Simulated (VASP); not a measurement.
# GaN (P1) in VASP: a series of runs

The runs below take GaN through single point, with PBE.

Everything below comes from runs of VASP 6.6.1. Logs are shortened: lines on timing, memory, paths and dates and some standing lists are left out, and cuts for length are marked.

### 1 The cell of the first run

The typed cell holds 16 atoms: a = 6.089 Å, b = 6.089 Å, c = 6.384 Å, α = 105.19°, β = 105.19°, γ = 116.77°.

### 2 Single point, PBE

Contents of INCAR:

```
PREC     = Accurate       # precision mode
ENCUT    = 520            # plane-wave cutoff, eV
EDIFF    = 1E-6           # SCF threshold, eV
ISMEAR   = -1             # smearing method
SIGMA    = 0.1034         # smearing width, eV
LREAL    = Auto         
LASPH    = T              # aspherical terms in the spheres
NELM     = 80             # most SCF steps
ALGO     = Normal         # electronic algorithm
ISIF     = 2              # what is computed and relaxed
LWAVE    = F              # write WAVECAR
LCHARG   = F              # write CHGCAR
GGA      = PE             # functional
NBANDS   = 86             # bands
```

Contents of KPOINTS:

```
Automatic mesh
0
Gamma
  2 2 2
  0.5 0.5 0.5
```

Contents of POSCAR:

```
GaN
1.0
   -1.5959890000     -2.7643340000     -5.1854590000
   -1.5959890000     -2.7643340000      5.1854590000
   -3.1919780000      5.5286680000      0.0000000000
Ga N
8 8
Direct
    0.3420089208      0.3157312085      0.2153573705
    0.3096435361      0.3215784487      0.6851083108
    0.8208706117      0.8139130791      0.1744304666
    0.8149849394      0.8031894552      0.6697281329
    0.8758401862      0.3979569361      0.8329777976
    0.8918300676      0.3811792265      0.3130097293
    0.3988399052      0.9192956643      0.8495118483
    0.3750958228      0.8636548877      0.3448280321
    0.1061242938      0.4483252445      0.1608891527
    0.0712642844      0.4767734206      0.6554230171
    0.6122366291     -0.0189292909      0.1815018821
    0.6131267954     -0.0162280987      0.6657922599
    0.6865645215      0.5759920534      0.8208125478
    0.7009569006      0.5912302592      0.3384849479
    0.2110206065      0.0908266179      0.8558774998
    0.2021901691      0.0680344463      0.3476137637
```

Potentials or basis: VASP PAW PBE potentials, release 64 (Ga_d, N).

Command:

```console
> cat potpaw_PBE.64/Ga_d/POTCAR potpaw_PBE.64/N/POTCAR > POTCAR
> mpirun -np 1 vasp_std > vasp.out
```

OUTCAR:

```text
PREC = Accurate
   ENCUT = 520
   EDIFF = 1E-6
   ISMEAR = -1
   LREAL = Auto
   LASPH = T
   NELM = 80
   ISIF = 2
   GGA = PE

 ion  position               nearest neighbor table
   1  0.342  0.316  0.215-  14 1.82  16 1.90   9 1.94  15 2.05
   2  0.310  0.322  0.685-  13 1.86  15 1.98  16 2.02  10 2.05
   3  0.821  0.814  0.174-  16 1.88  14 1.93  11 1.96  13 2.03
   4  0.815  0.803  0.670-  13 1.89  14 1.90  15 1.97  12 1.98
   5  0.876  0.398  0.833-  10 1.85  13 1.91  12 2.03   9 2.04
   6  0.892  0.381  0.313-   9 1.79  10 1.95  11 2.00  14 2.08
[... 8 lines left out ...]
  15  0.211  0.091  0.856-   7 1.87   4 1.97   2 1.98   1 2.05
  16  0.202  0.068  0.348-   3 1.88   1 1.90   8 1.96   2 2.02

  LATTYP: Found a face centered orthorhombic cell.
 ALAT       =     6.3839559371
 B/A-ratio  =     1.6245284432
 C/A-ratio  =     1.7320508189

  Lattice vectors:

 A1 = (  -4.7879670000,   2.7643340000,   5.1854590000)
 A2 = (  -6.3839560000,   0.0000000000,   0.0000000000)
 A3 = (  -1.5959890000,  -2.7643340000,   5.1854590000)

Analysis of symmetry for initial positions (statically):
=====================================================================
 Subroutine PRICEL returns:
 Original cell was already a primitive cell.

 Routine SETGRP: Setting up the symmetry group for a
 face centered orthorhombic supercell.

 Subroutine GETGRP returns: Found  1 space group operations
 (whereof  1 operations were pure point group operations)
 out of a pool of  8 trial point group operations.

The static configuration has the point symmetry C_1 .

Analysis of symmetry for dynamics (positions and initial velocities):
=====================================================================
 Subroutine PRICEL returns:
 Original cell was already a primitive cell.

 Routine SETGRP: Setting up the symmetry group for a
 face centered orthorhombic supercell.

 Subroutine GETGRP returns: Found  1 space group operations
 (whereof  1 operations were pure point group operations)
 out of a pool of  8 trial point group operations.

The dynamic configuration has the point symmetry C_1 .

 Subroutine INISYM returns: Found  1 space group operations
 (whereof  1 operations are pure point group operations),
 and found     1 'primitive' translations

----------------------------------------------------------------------------------------

                                     Primitive cell

  volume of cell :     183.0196

  direct lattice vectors                    reciprocal lattice vectors
    -1.595989000 -2.764334000 -5.185459000    -0.156642684 -0.090437697 -0.096423480
    -1.595989000 -2.764334000  5.185459000    -0.156642684 -0.090437697  0.096423480
    -3.191978000  5.528668000  0.000000000    -0.156642684  0.090437697  0.000000000

  length of vectors
     6.089146770  6.089146770  6.383955937     0.204971693  0.204971693  0.180875392

  position of ions in fractional coordinates (direct lattice)
     0.342008921  0.315731208  0.215357371
     0.309643536  0.321578449  0.685108311
     0.820870612  0.813913079  0.174430467
     0.814984939  0.803189455  0.669728133
     0.875840186  0.397956936  0.832977798
     0.891830068  0.381179227  0.313009729
[... 8 lines left out ...]
     0.211020606  0.090826618  0.855877500
     0.202190169  0.068034446  0.347613764

  ion indices of the primitive-cell ions
   primitive index   ion index
                 1           1
                 2           2
                 3           3
                 4           4
                 5           5
                 6           6
[... 8 lines left out ...]
                15          15
                16          16

----------------------------------------------------------------------------------------

 KPOINTS: Automatic mesh

Automatic generation of k-mesh.
 Grid dimensions read from file:
 generate k-points for:    2    2    2

 Generating k-lattice:

  Cartesian coordinates                     Fractional coordinates (reciprocal lattice)
    -0.078321342 -0.045218848 -0.048211740     0.500000000  0.000000000  0.000000000
    -0.078321342 -0.045218848  0.048211740     0.000000000  0.500000000  0.000000000
    -0.078321342  0.045218848  0.000000000     0.000000000  0.000000000  0.500000000

  Length of vectors
     0.102485846  0.102485846  0.090437696

  Shift w.r.t. Gamma in fractional coordinates (k-lattice)
     0.500000000  0.500000000  0.500000000

 Subroutine IBZKPT returns following result:
 ===========================================

 Found      4 irreducible k-points:

 Following reciprocal coordinates:
            Coordinates               Weight
  0.250000  0.250000  0.250000      2.000000
 -0.250000  0.250000  0.250000      2.000000
 -0.250000  0.250000 -0.250000      2.000000
 -0.250000 -0.250000  0.250000      2.000000
   k-points           NKPTS =      4   k-points in BZ     NKDIM =      4   number of bands    NBANDS=     86
[... 27 lines left out ...]
   PSTRESS=    0.0 pullay stress
   NELECT =     144.0000    total number of electrons
   NUPDOWN=      -1.0000    fix difference up-down
   EMIN   =  10.00;   EMAX   =-10.00  energy-range for DOS
   EFERMI =   0.00;   METHOD = LEGACY
   ISMEAR =    -1;   SIGMA  =   0.10  broadening in eV -4-tet -1-fermi 0-gaus
   EFERMI_NEDOS =   21; number of points for ismear=-14 and -15
   IALGO  =     38    algorithm
   IMIX   =      4    mixing-type and parameters
     AMIX     =   0.40;   BMIX     =  1.00
     AMIX_MAG =   1.60;   BMIX_MAG =  1.00
  volume/ion in A,a.u.               =      11.44        77.19
  Fermi-wavevector in a.u.,A,eV,Ry     =   1.511343  2.856025 31.077864  2.284159
  Thomas-Fermi vector in A             =   2.621413
   LORBIT       =      0    0 simple, 1 ext, 2 COOP (PROOUT), +10 PAW based schemes
   GGA     = PE    functional components
   LHFCALC =     F    Hartree Fock is set to
   AEXX    =    0.0000 exact exchange contribution
   IVDW    =     0    specifies the selected vdW correction
   LEPSILON=     F    determine dielectric tensor
   LRPA    =     F    only Hartree local field effects (RPA)
 non-spin polarized calculation
  energy-cutoff  :      520.00
  volume of cell :      183.02
 maximum number of plane-waves:      4922
 NGX is ok and might be reduce to    48
   NGX = 23   NGY = 23   NGZ = 23

 number of electron     144.0000019 magnetization

 Free energy of the ion-electron system (eV)
  ---------------------------------------------------
  ext. energy  EPLUGINS =         0.00000000
  ---------------------------------------------------
  free energy    TOTEN  =       -95.41446338 eV

  energy without entropy =      -95.41446321  energy(sigma->0) =      -95.41446329

 E-fermi :   6.9490     XC(G=0): -11.6725

 val. band max:        5.2155779943   @ k =  -0.2500   0.2500  -0.2500
 cond. band min:       8.6672234598   @ k =  -0.2500   0.2500   0.2500
 fundamental gap:      3.4516454655
 Fermi energy:         6.9489870904

 k-point     1 :       0.2500    0.2500    0.2500
  band No.  band energies     occupation
      1     -10.3575      2.00000
      2     -10.2651      2.00000
      3     -10.0744      2.00000
      4      -9.9824      2.00000
      5      -9.7007      2.00000
      6      -9.5730      2.00000
[... 76 lines left out ...]
     83      12.4782      0.00000
     84      12.7119      0.00000

 k-point     2 :      -0.2500    0.2500    0.2500
  band No.  band energies     occupation
      1     -10.6226      2.00000
      2     -10.1781      2.00000
      3     -10.0073      2.00000
      4      -9.9717      2.00000
      5      -9.7174      2.00000
      6      -9.5607      2.00000
[... 76 lines left out ...]
     83      12.5835      0.00000
     84      13.0166      0.00000

 k-point     3 :      -0.2500    0.2500   -0.2500
  band No.  band energies     occupation
      1     -10.6156      2.00000
      2     -10.1994      2.00000
      3      -9.9967      2.00000
      4      -9.9727      2.00000
      5      -9.6986      2.00000
      6      -9.5769      2.00000
[... 76 lines left out ...]
     83      12.8507      0.00000
     84      12.9583      0.00000

 k-point     4 :      -0.2500   -0.2500    0.2500
  band No.  band energies     occupation
      1     -10.5192      2.00000
      2     -10.1397      2.00000
      3     -10.0832      2.00000
      4      -9.9491      2.00000
      5      -9.6957      2.00000
      6      -9.5683      2.00000
[... 76 lines left out ...]
     83      12.8618      0.00000
     84      12.9269      0.00000
 [bands above 84 left out]

------------------------ aborting loop because EDIFF is reached ----------------------------------------

  FORCE on cell =-STRESS in cart. coord.  units (eV):
  Direction    XX          YY          ZZ          XY          YZ          ZX
  --------------------------------------------------------------------------------------
  -------------------------------------------------------------------------------------
  Total        4.8849131     11.9679242      7.6686254      1.6651116      2.5958411      2.0903806
  in kB       42.7631636    104.7687619     67.1321425     14.5766028     22.7243300     18.2994630
  external PRESSURE =      71.5546893 kB  Pullay stress =       0.0000000 kB

 VOLUME and BASIS-vectors are now :
 -----------------------------------------------------------------------------
  energy-cutoff  :      520.00
  volume of cell :      183.02
      direct lattice vectors                 reciprocal lattice vectors
    -1.595989000 -2.764334000 -5.185459000    -0.156642684 -0.090437697 -0.096423480
    -1.595989000 -2.764334000  5.185459000    -0.156642684 -0.090437697  0.096423480
    -3.191978000  5.528668000  0.000000000    -0.156642684  0.090437697  0.000000000

 POSITION                                       TOTAL-FORCE (eV/Angst)
 -----------------------------------------------------------------------------------
     -1.73716     -0.62757     -0.13626         2.856173     -0.524750      0.568385
     -3.19427      2.04283      0.06189         1.256727      1.262448      1.231326
     -3.16587     -3.55472     -0.03608         1.093012      0.331938      1.241661
     -4.72035     -0.77047     -0.06116        -1.201946     -0.642887      0.934112
     -4.69181      1.08406     -2.47804         0.607391      0.881303     -1.771966
     -3.03083     -1.78850     -2.64796        -0.457946      3.556217      1.129336
[... 8 lines left out ...]
     -3.21369      3.89746     -0.62326        -0.058156     -0.077970      0.722185
     -1.54085      1.17485     -0.69566        -0.639651      0.109116     -0.258989
 -----------------------------------------------------------------------------------
    total drift:                                0.001462      0.000962     -0.002658

  FREE ENERGIE OF THE ION-ELECTRON SYSTEM (eV)
  ---------------------------------------------------
  free  energy   TOTEN  =       -95.4144633799 eV

  energy  without entropy=      -95.4144632081  energy(sigma->0) =      -95.41446329
```

It took 3.8 min on 1 thread of Intel Xeon Platinum 8488C (Sapphire Rapids), shared host; peak memory 0.33 GiB.

What came out:

```
Free energy            : -95.4145 eV
Pressure               : 7.2 GPa
Largest force          : 3.759 eV/Å
Band gap on the k mesh : 3.45 eV (least direct gap 3.50 eV)
```

Forces on the atoms (eV/Å):
```
Ga   2.856 -0.525  0.568
Ga   1.257  1.262  1.231
Ga   1.093  0.332  1.242
Ga  -1.202 -0.643  0.934
Ga   0.607  0.881 -1.772
Ga  -0.458  3.556  1.129
Ga   1.064  1.043 -1.952
Ga   0.325 -1.071 -0.392
N   -0.691 -2.491  1.330
N   -1.651 -2.086 -1.504
N    0.579 -0.849  0.734
N   -0.948  0.685  0.138
N   -1.618  0.775 -0.324
N   -0.517 -0.901 -1.826
N   -0.058 -0.078  0.722
N   -0.640  0.109 -0.259
```

Caveat: the k points lie up to 0.64 Å⁻¹ apart; the atoms stand as in a frame of molecular dynamics; a shifted mesh leaves out Γ, where band edges can lie; forces of over 1 eV/Å act on the atoms, so gaps and moduli don't describe the material at rest. A k mesh can miss the band edges.

### 3 Single point, PBE

Contents of INCAR:

```
  PREC = Accurate
  ENCUT = 520
  EDIFF = 1E-6
  ISMEAR = -1
  SIGMA = 0.1034
  LREAL = Auto
  LASPH = True
  NELM = 100
  ALGO = Normal
  ISIF = 2
  LWAVE = False
  LCHARG = False
  GGA = PE
  NBANDS = 86
```

KPOINTS is that of step 2.

Contents of POSCAR:

```
GaN
1.0
   -1.6035030000     -2.7773490000     -5.2098720000
   -1.6035030000     -2.7773490000      5.2098720000
   -3.2070060000      5.5546970000      0.0000000000
Ga N
8 8
Direct
    0.2947349192      0.2937955487      0.1568979382
    0.3722168844      0.3511474608      0.6649819496
    0.8000390112      0.7993545414      0.2063075779
    0.8350496758      0.8321837704      0.6951131888
    0.9522638124      0.4088076584      0.8531436528
    0.8685823268      0.3756103306      0.3302763828
    0.3991736463      0.8984049134      0.7873832749
    0.3858925843      0.8885285416      0.3125693876
    0.1325754473      0.4948139054      0.1669776392
    0.1547162142      0.5082838259      0.6347083375
    0.6216805805     -0.0154060888      0.1329002920
    0.6387114808      0.0127982146      0.6385058989
    0.7513021860      0.5769716074      0.8579974554
    0.6738355957      0.5650860909      0.3499087182
    0.1994506970      0.0929665070      0.8083352934
    0.1974918366      0.0674934413      0.3272420794
```

Potentials or basis: VASP PAW PBE potentials, release 64 (Ga_d, N).

Command:

```console
> cat potpaw_PBE.64/Ga_d/POTCAR potpaw_PBE.64/N/POTCAR > POTCAR
> mpirun -np 1 vasp_std > vasp.out
```

It took 4 min on 1 thread of Intel Xeon Platinum 8488C (Sapphire Rapids), shared host; peak memory 0.33 GiB.

The run converged. Its results:

```yaml
Free_energy: -95.1194 eV
Pressure: 3.2 GPa
Largest_force: 3.045 eV/Å
Band_gap_on_the_k_mesh: 3.60 eV
```

Forces on the atoms (eV/Å):
```
Ga   0.406  0.322 -0.580
Ga   1.564  1.357  0.129
Ga   0.573 -2.510 -0.441
Ga   1.713  0.820  0.051
Ga   2.525 -1.529  0.745
Ga   0.107 -1.142 -0.407
Ga  -1.000  0.900  0.516
Ga  -0.053 -0.523 -0.521
N   -0.710  1.049  0.515
N   -0.688  1.669  0.393
N    0.035  0.831  0.798
N   -1.054  0.472 -0.453
N   -0.679 -0.641  1.962
N   -0.717 -0.565 -1.548
N   -1.777 -0.514 -1.353
N   -0.245  0.003  0.196
```

Stress tensor (GPa, compression positive):
```
 6.15  1.68  1.61
 1.68 -0.69 -1.37
 1.61 -1.37  4.12
```

Levels at points of the mesh, in eV from the valence-band top:
| k point | band 69 | band 70 | band 71 | band 72 | band 73 | band 74 | band 75 | band 76 |
| --- | --- | --- | --- | --- | --- | --- | --- | --- |
| (0.25, 0.25, 0.25) | -0.89 | -0.79 | -0.64 | -0.54 | 4.90 | 5.08 | 5.15 | 5.49 |

Caveat: the k points lie up to 0.64 Å⁻¹ apart; the atoms stand as in a frame of molecular dynamics; a shifted mesh leaves out Γ, where band edges can lie; forces of over 1 eV/Å act on the atoms, so gaps and moduli don't describe the material at rest. A k mesh can miss the band edges.

### 4 Single point, PBE

Contents of INCAR:

```
ALGO = Normal ; EDIFF = 1E-6
ENCUT = 520 ; GGA = PE
ISIF = 2 ; ISMEAR = -1
LASPH = True ; LCHARG = False
LREAL = Auto ; LWAVE = False
NBANDS = 86 ; NELM = 80
PREC = Accurate ; SIGMA = 0.1034
```

KPOINTS is that of step 3.

Contents of POSCAR:

```
GaN
1.0
   -1.6064550000     -2.7824610000     -5.2194630000
   -1.6064550000     -2.7824610000      5.2194630000
   -3.2129100000      5.5649230000      0.0000000000
Ga N
8 8
Direct
    0.3140902388      0.3590621066      0.2080248277
    0.3244464013      0.3250765427      0.6912592071
    0.8339154902      0.8470764226      0.1929624972
    0.8082592533      0.8215238362      0.6809626809
    0.8952126686      0.4280782144      0.8866173483
    0.8821420963      0.4306575278      0.3737952448
    0.3916999924      0.9236639128      0.8495109037
    0.4022306850      0.9237057869      0.3666105571
    0.1316062877      0.5172371466      0.1893953521
    0.1248518683      0.5337048480      0.7027474378
    0.6429026550      0.0675867652      0.2050980944
    0.6231081756      0.0242806717      0.7003865497
    0.7255026532      0.6167100437      0.8843972293
    0.7176342007      0.6288405834      0.3478687080
    0.2293739960      0.1239903579      0.8709817788
    0.2225180727      0.1166600563      0.3506078909
```

Command:

```console
> cat potpaw_PBE.64/Ga_d/POTCAR potpaw_PBE.64/N/POTCAR > POTCAR
> mpirun -np 1 vasp_std > vasp.out
```

It took 3.4 min on 1 thread of Intel Xeon Platinum 8488C (Sapphire Rapids), shared host; peak memory 0.33 GiB.

Results (log left out):

```
Free energy            : -95.5384 eV
Pressure               : 4.7 GPa
Largest force          : 3.738 eV/Å
Band gap on the k mesh : 3.56 eV (least direct gap 3.57 eV)
```

Forces in eV/Å, atoms in the order of the input:
```
Ga   0.930 -1.342 -2.788
Ga  -0.395  0.115  1.808
Ga  -1.098 -0.089  2.677
Ga  -1.960 -0.054  0.601
Ga   1.293 -1.638 -1.669
Ga  -1.439 -1.181 -1.237
Ga  -1.015  1.673 -0.707
Ga   0.183 -1.174 -0.651
N   -1.734  0.841  2.978
N    0.232  0.203 -0.525
N    2.622  1.710 -2.043
N    0.062 -1.059 -0.620
N    2.245 -1.640  0.854
N   -0.264  1.801  0.236
N    1.116  0.728  1.163
N   -0.776  1.106 -0.078
```

Stress tensor (GPa, compression positive):
```
 3.28  0.00 -0.79
 0.00  3.18 -1.50
-0.79 -1.50  7.58
```

Levels at points of the mesh, in eV from the valence-band top:
```
           k point  band 68  band 69  band 70  band 71  band 72  band 73  band 74  band 75  band 76  band 77
(0.25, 0.25, 0.25)    -1.02    -0.90    -0.85    -0.68    -0.49     4.60     5.17     5.30     5.55     5.83
```

Caveat: the k points lie up to 0.64 Å⁻¹ apart; the atoms stand as in a frame of molecular dynamics; a shifted mesh leaves out Γ, where band edges can lie; forces of over 1 eV/Å act on the atoms, so gaps and moduli don't describe the material at rest. A k mesh can miss the band edges.

### 5 Overview

| cell | gap on the mesh (eV) | pressure (GPa) | largest force (eV/Å) |
| --- | --- | --- | --- |
| a = 6.089, b = 6.089, c = 6.384 Å, angles 105.2, 105.2, 116.8°, 16 atoms, atomic positions A | 3.45 | 7.2 | 3.76 |
| a = 6.118, b = 6.118, c = 6.414 Å, angles 105.2, 105.2, 116.8°, 16 atoms, atomic positions B | 3.60 | 3.2 | 3.04 |
| a = 6.129, b = 6.129, c = 6.426 Å, angles 105.2, 105.2, 116.8°, 16 atoms, atomic positions C | 3.56 | 4.7 | 3.74 |

Alike in all rows: task single point; level PBE; potentials or basis VASP PAW PBE potentials, release 64 (Ga_d, N); no spin polarisation; k mesh 2 × 2 × 2, shifted; cutoff (eV) 520; smearing fermi-dirac 0.1034 eV.

Caveats: all runs use coarse meshes; the atoms stand as in a frame of molecular dynamics; a shifted mesh leaves out Γ, where band edges can lie; forces of over 1 eV/Å act on the atoms, so gaps and moduli don't describe the material at rest.

Total energies depend on the potentials used, so only differences within one code and one set of settings carry meaning.
